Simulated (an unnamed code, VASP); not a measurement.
# GeS in two plane-wave programs, part 2 of 2

Wanted: the spread between two codes on one cell, functional and k mesh. Of the first pair: The structure shown is the start of the unnamed-code relaxation below; VASP solves that cell, so the two are compared at the walk's first step.

VASP 6.6.1 and the unnamed code.

So far: The structure; the unnamed code: relaxation, PBE with D3(BJ); VASP: single point, PBE with D3(BJ), start cell, pair 1.

### Step 3. VASP: single point, PBE with D3(BJ), start cell, pair 1 (continued)

Level of this step: PBE with D3(BJ); plane waves and PAW (S, Ge_d) (VASP).

Numbers of over 12 decimals in the logs are rounded to 6 here.

OUTCAR, selected parts (step 3):

```text
ion  position               nearest neighbor table
   1  0.850  0.250  0.494-   8 2.44   8 2.44   7 2.44
   2  0.650  0.750  0.994-   7 2.44   7 2.44   8 2.44
   3  0.350  0.250  0.006-   6 2.44   6 2.44   5 2.44
   4  0.150  0.750  0.506-   5 2.44   5 2.44   6 2.44
   5  0.123  0.250  0.140-   4 2.44   4 2.44   3 2.44
   6  0.377  0.750  0.640-   3 2.44   3 2.44   4 2.44
   7  0.623  0.250  0.360-   2 2.44   2 2.44   1 2.44
   8  0.877  0.750  0.860-   1 2.44   1 2.44   2 2.44

  LATTYP: Found a simple orthorhombic cell.
 ALAT       =     3.6080080000
 B/A-ratio  =     1.2256771604
 C/A-ratio  =     2.8946778943

 Subroutine GETGRP returns: Found  8 space group operations
 (whereof  2 operations were pure point group operations)

The static configuration has the point symmetry S_2 .
 The point group associated with its full space group is D_2h.

 Found    196 irreducible k-points:

   k-points           NKPTS =    196   k-points in BZ     NKDIM =    196   number of bands    NBANDS=     49

   dimension x,y,z NGX =    70 NGY =   24 NGZ =   30
   dimension x,y,z NGXF=   140 NGYF=   48 NGZF=   60

   ENCUT  =  410.0 eV  30.13 Ry    5.49 a.u.  17.24  5.96  7.30*2*pi/ulx,y,z

   NELECT =      80.0000    total number of electrons

 k-points in reciprocal lattice and weights: Automatic mesh
   0.00000000  0.00000000  0.00000000       0.001
   0.16666667  0.00000000  0.00000000       0.002
   0.33333333  0.00000000  0.00000000       0.002
   0.50000000  0.00000000  0.00000000       0.001
   0.00000000  0.08333333  0.00000000       0.002
   0.16666667  0.08333333  0.00000000       0.005
   0.33333333  0.08333333  0.00000000       0.005
   0.50000000  0.08333333  0.00000000       0.002
   0.00000000  0.16666667  0.00000000       0.002
[...]
0.33333333  0.50000000  0.50000000       0.002
   0.50000000  0.50000000  0.50000000       0.001

 average (electrostatic) potential at core
       1 -86.6743       2 -86.6743       3 -86.6743       4 -86.6743       5 -74.2113
       6 -74.2113       7 -74.2113       8 -74.2113

 E-fermi :   5.4424

 k-point     1 :       0.0000    0.0000    0.0000
  band No.  band energies     occupation
    ...
     36       2.7747      2.00000
     37       3.3030      2.00000
     38       3.8884      2.00000
     39       4.1287      2.00000
     40       4.8295      2.00000
     41       6.1529      0.00000
     42       7.4970      0.00000
     43       7.7086      0.00000
     44       7.8933      0.00000
     45       8.0255      0.00000
    ...

 k-point     2 :       0.1667    0.0000    0.0000
  band No.  band energies     occupation
    ...
     36       2.8224      2.00000
     37       3.2743      2.00000
     38       3.7734      2.00000
     39       4.0190      2.00000
     40       4.7881      2.00000
     41       6.4724      0.00000
     42       7.4296      0.00000
     43       7.6160      0.00000
     44       7.8253      0.00000
     45       8.1625      0.00000
    ...

 k-point     3 :       0.3333    0.0000    0.0000
  band No.  band energies     occupation
    ...
     36       2.9375      2.00000
     37       3.1928      2.00000
     38       3.2355      2.00000
     39       4.1989      2.00000
     40       4.6567      2.00000
     41       7.0278      0.00000
     42       7.3456      0.00000
     43       7.4959      0.00000
     44       7.7203      0.00000
     45       8.4509      0.00000
    ...

 Edisp (eV)   -2.61890

  Total       2.62141     2.16761     0.96641     0.00000     0.00000     0.00000
  in kB      25.20385    20.84074     9.29168     0.00000     0.00000     0.00000
  external pressure =       18.45 kB  Pullay stress =        0.00 kB

  energy-cutoff  :      410.00
  volume of cell :      166.64
      direct lattice vectors                 reciprocal lattice vectors
    10.444021000  0.000000000  0.000000000     0.095748563  0.000000000  0.000000000
     0.000000000  3.608008000  0.000000000     0.000000000  0.277161248  0.000000000
     0.000000000  0.000000000  4.422253000     0.000000000  0.000000000  0.226129079

 POSITION                                       TOTAL-FORCE (eV/Angst)
 -----------------------------------------------------------------------------------
      8.87534      0.90200      2.18665         0.078480      0.000000     -0.030317
      6.79070      2.70601      4.39778        -0.078480      0.000000     -0.030317
      3.65333      0.90200      0.02447         0.078480      0.000000      0.030317
      1.56868      2.70601      2.23560        -0.078480      0.000000      0.030317
      1.28603      0.90200      0.61919        -0.089483      0.000000     -0.037469
      3.93598      2.70601      2.83031         0.089483      0.000000     -0.037469
      6.50804      0.90200      1.59194        -0.089483      0.000000      0.037469
      9.15799      2.70601      3.80307         0.089483      0.000000      0.037469
 -----------------------------------------------------------------------------------
    total drift:                                0.000274      0.000002      0.000733

  FREE ENERGIE OF THE ION-ELECTRON SYSTEM (eV)
  ---------------------------------------------------
  free  energy   TOTEN  =       -39.2118846705 eV

  energy  without entropy=      -39.2118846705  energy(sigma->0) =      -39.21188467

 total charge
# of ion       s       p       d       tot
------------------------------------------
    1        1.354   2.344   0.000   3.698
    2        1.354   2.344   0.000   3.698
    3        1.354   2.344   0.000   3.698
    4        1.354   2.344   0.000   3.698
    5        1.307   0.812  10.040  12.159
    6        1.307   0.812  10.040  12.159
    7        1.307   0.812  10.040  12.159
    8        1.307   0.812  10.040  12.159
--------------------------------------------------
tot         10.646  12.624  40.161  63.431

[... 3 further parts left out ...]
```

The run ends at a pressure of 1.84 GPa, with forces up to 0.097 eV/Å.

### Step 4. Side by side

Known differences besides the potentials themselves: the cutoff is 420 eV in the unnamed code and 410 eV in VASP. Total energies have different zeros and are not compared.

Forces (eV/Å; atoms numbered as in POSCAR):

| atom | unnamed code x, y, z | VASP x, y, z |
| --- | --- | --- |
| S1 | 0.080, 0.000, -0.029 | 0.078, 0.000, -0.030 |
| S2 | -0.080, 0.000, -0.029 | -0.078, 0.000, -0.030 |
| S3 | 0.080, 0.000, 0.029 | 0.078, 0.000, 0.030 |
| S4 | -0.080, 0.000, 0.029 | -0.078, 0.000, 0.030 |
| Ge5 | -0.091, 0.000, -0.033 | -0.089, 0.000, -0.037 |
| Ge6 | 0.091, 0.000, -0.033 | 0.089, 0.000, -0.037 |
| Ge7 | -0.091, 0.000, 0.033 | -0.089, 0.000, 0.037 |
| Ge8 | 0.091, 0.000, 0.033 | 0.089, 0.000, 0.037 |

The forces differ by 2.0 meV/Å r.m.s., which is 3.9 % of the r.m.s. force of 0.052 eV/Å (both taken over all components).

### Step 5. The unnamed code: relaxation, PBE with D3(BJ)

This run makes the geometry at which the two programs are then compared. The cell compared in this pair holds 169.31 Å³, against 166.64 Å³ for the pair before.

The structure compared here is the end of the unnamed-code relaxation.

This is the run of step 2 again, met here at its other cell.

### Step 6. VASP: single point, PBE with D3(BJ), cell relaxed in part, pair 2

The same cell, functional, mesh and smearing now go to VASP, with its own data sets.

File INCAR:

```
SYSTEM = GeS
PREC = Accurate
ENCUT = 500
EDIFF = 1E-06
NELM = 120
ISMEAR = 0
SIGMA = 0.02
LREAL = .FALSE.
ALGO = Normal
GGA = PE
IVDW = 12
NBANDS = 49
LORBIT = 11
LWAVE = .FALSE.
LCHARG = .FALSE.
ISIF = 2
LASPH = .TRUE.
GGA_COMPAT = .FALSE.
EFERMI = MIDGAP
KPAR = 2
```

File POSCAR:

```
GeS
1.0
   10.4440212410      0.0000000000      0.0000000000
    0.0000000000      3.6080075310      0.0000000000
    0.0000000000      0.0000000000      4.4931746067
S Ge
4 4
Direct
    0.8501262352      0.2500000000      0.4943224948
    0.6498737648      0.7500000000      0.9943224948
    0.3501262352      0.2500000000      0.0056775052
    0.1498737648      0.7500000000      0.5056775052
    0.1219198862      0.2500000000      0.1447607416
    0.3780801138      0.7500000000      0.6447607416
    0.6219198862      0.2500000000      0.3552392584
    0.8780801138      0.7500000000      0.8552392584
```

File KPOINTS:

```
Automatic mesh
0
Gamma
6 12 12
0 0 0
```

Potentials, in the order of the species: S and Ge_d (PBE family, release 64).

Started as:

```sh
$ mpirun -np 2 vasp_std
```

Output:

```text
[... set-up lines as in an earlier step ...]
 entering main loop
       N       E                     dE             d eps       ncg     rms          rms(c)
DAV:   1     0.925980139251E+03    0.92598E+03   -0.35608E+04 24359   0.354E+03
DAV:   2     0.150516459631E+03   -0.77546E+03   -0.74307E+03 19216   0.973E+02
DAV:   3    -0.219533192488E+02   -0.17247E+03   -0.16421E+03 22145   0.231E+02
DAV:   4    -0.368691777645E+02   -0.14916E+02   -0.14643E+02 23400   0.742E+01
[...]
DAV:  12    -0.366143113070E+02    0.48054E-06   -0.30979E-05 21477   0.255E-02    0.103E-02
DAV:  13    -0.366143134864E+02   -0.21794E-05   -0.93458E-06 20494   0.207E-02    0.448E-03
DAV:  14    -0.366143133898E+02    0.96610E-07   -0.12277E-06 14705   0.898E-03
   1 F= -.39224709E+02 E0= -.39224709E+02  d E =0.000000E+00
```

Hardware: 2 MPI ranks of Intel Xeon Platinum 8488C (Sapphire Rapids), shared host.

From OUTCAR (step 6):

```text
 Edisp (eV)   -2.61040

  Total       1.73363     1.32456    -0.08792     0.00000     0.00000     0.00000
  in kB      16.40506    12.53410    -0.83194     0.00000     0.00000     0.00000
  external pressure =        9.37 kB  Pullay stress =        0.00 kB

 POSITION                                       TOTAL-FORCE (eV/Angst)
 -----------------------------------------------------------------------------------
      8.87874      0.90200      2.22108        -0.000912      0.000000     -0.000628
      6.78730      2.70601      4.46766         0.000912     -0.000000     -0.000628
      3.65673      0.90200      0.02551        -0.000912      0.000000      0.000628
      1.56528      2.70601      2.27210         0.000912      0.000000      0.000628
      1.27333      0.90200      0.65044         0.003408      0.000000     -0.002486
      3.94868      2.70601      2.89702        -0.003408     -0.000000     -0.002486
      6.49534      0.90200      1.59615         0.003408      0.000000      0.002486
      9.17069      2.70601      3.84274        -0.003408      0.000000      0.002486
 -----------------------------------------------------------------------------------
    total drift:                               -0.000000      0.000000      0.000000

  FREE ENERGIE OF THE ION-ELECTRON SYSTEM (eV)
  ---------------------------------------------------
  free  energy   TOTEN  =       -39.2247090191 eV

  energy  without entropy=      -39.2247090191  energy(sigma->0) =      -39.22470902

[... 1 part as in an earlier step ...]

[... 2 further parts left out ...]
[key lines of the parts left out:]
E-fermi :   5.2603
```

The run ends at a pressure of 0.94 GPa, with forces up to 0.0042 eV/Å.

### Step 7. Side by side

What differs besides the data sets and the points named for the pairs above, as far as they apply: the cutoff is 420 eV in the unnamed code and 500 eV in VASP; the unnamed code's pressure holds a Pulay correction, VASP's none. Total energies have different zeros and are not compared.

The two programs side by side:

| quantity | unnamed code | VASP | difference |
| --- | --- | --- | --- |
| pressure (GPa) | 1.05 | 0.94 | +0.11 |
| gap on the k mesh (eV) | 1.198 | 1.198 | +0.001 |

The largest component of a force difference here is 3 meV/Å. A gap on the mesh is an upper bound, since the band edges may lie between its points.

### Step 8. Results

- r.m.s. force difference (single point, PBE with D3(BJ), start cell, pair 1): 2.0 meV/Å
- difference in gap on the k mesh (single point, PBE with D3(BJ), cell relaxed in part, pair 2): 5.8e-4 eV

What this shows: The r.m.s. force difference is 2.0 meV/Å (single point, PBE with D3(BJ), start cell, pair 1), within the 12 meV/Å picked in this series as the mark of a large difference. How closely two codes agree says nothing of how well the functional describes the real material.

[Lines on the potential files, build, host, timing and source positions are cut from VASP's logs without a mark.]

[Logs are printed without paths, hosts, clocks, repeated set-up lines and the standing remarks that a program may print on its own settings, such as how far it seeks lower states.]

[Hosts, paths, dates, database ids (printed as entryN), source tags and the programs' standing remarks are cut or masked in the printed files.]

[VASP runs that did not converge can be left out without a line of their own.]
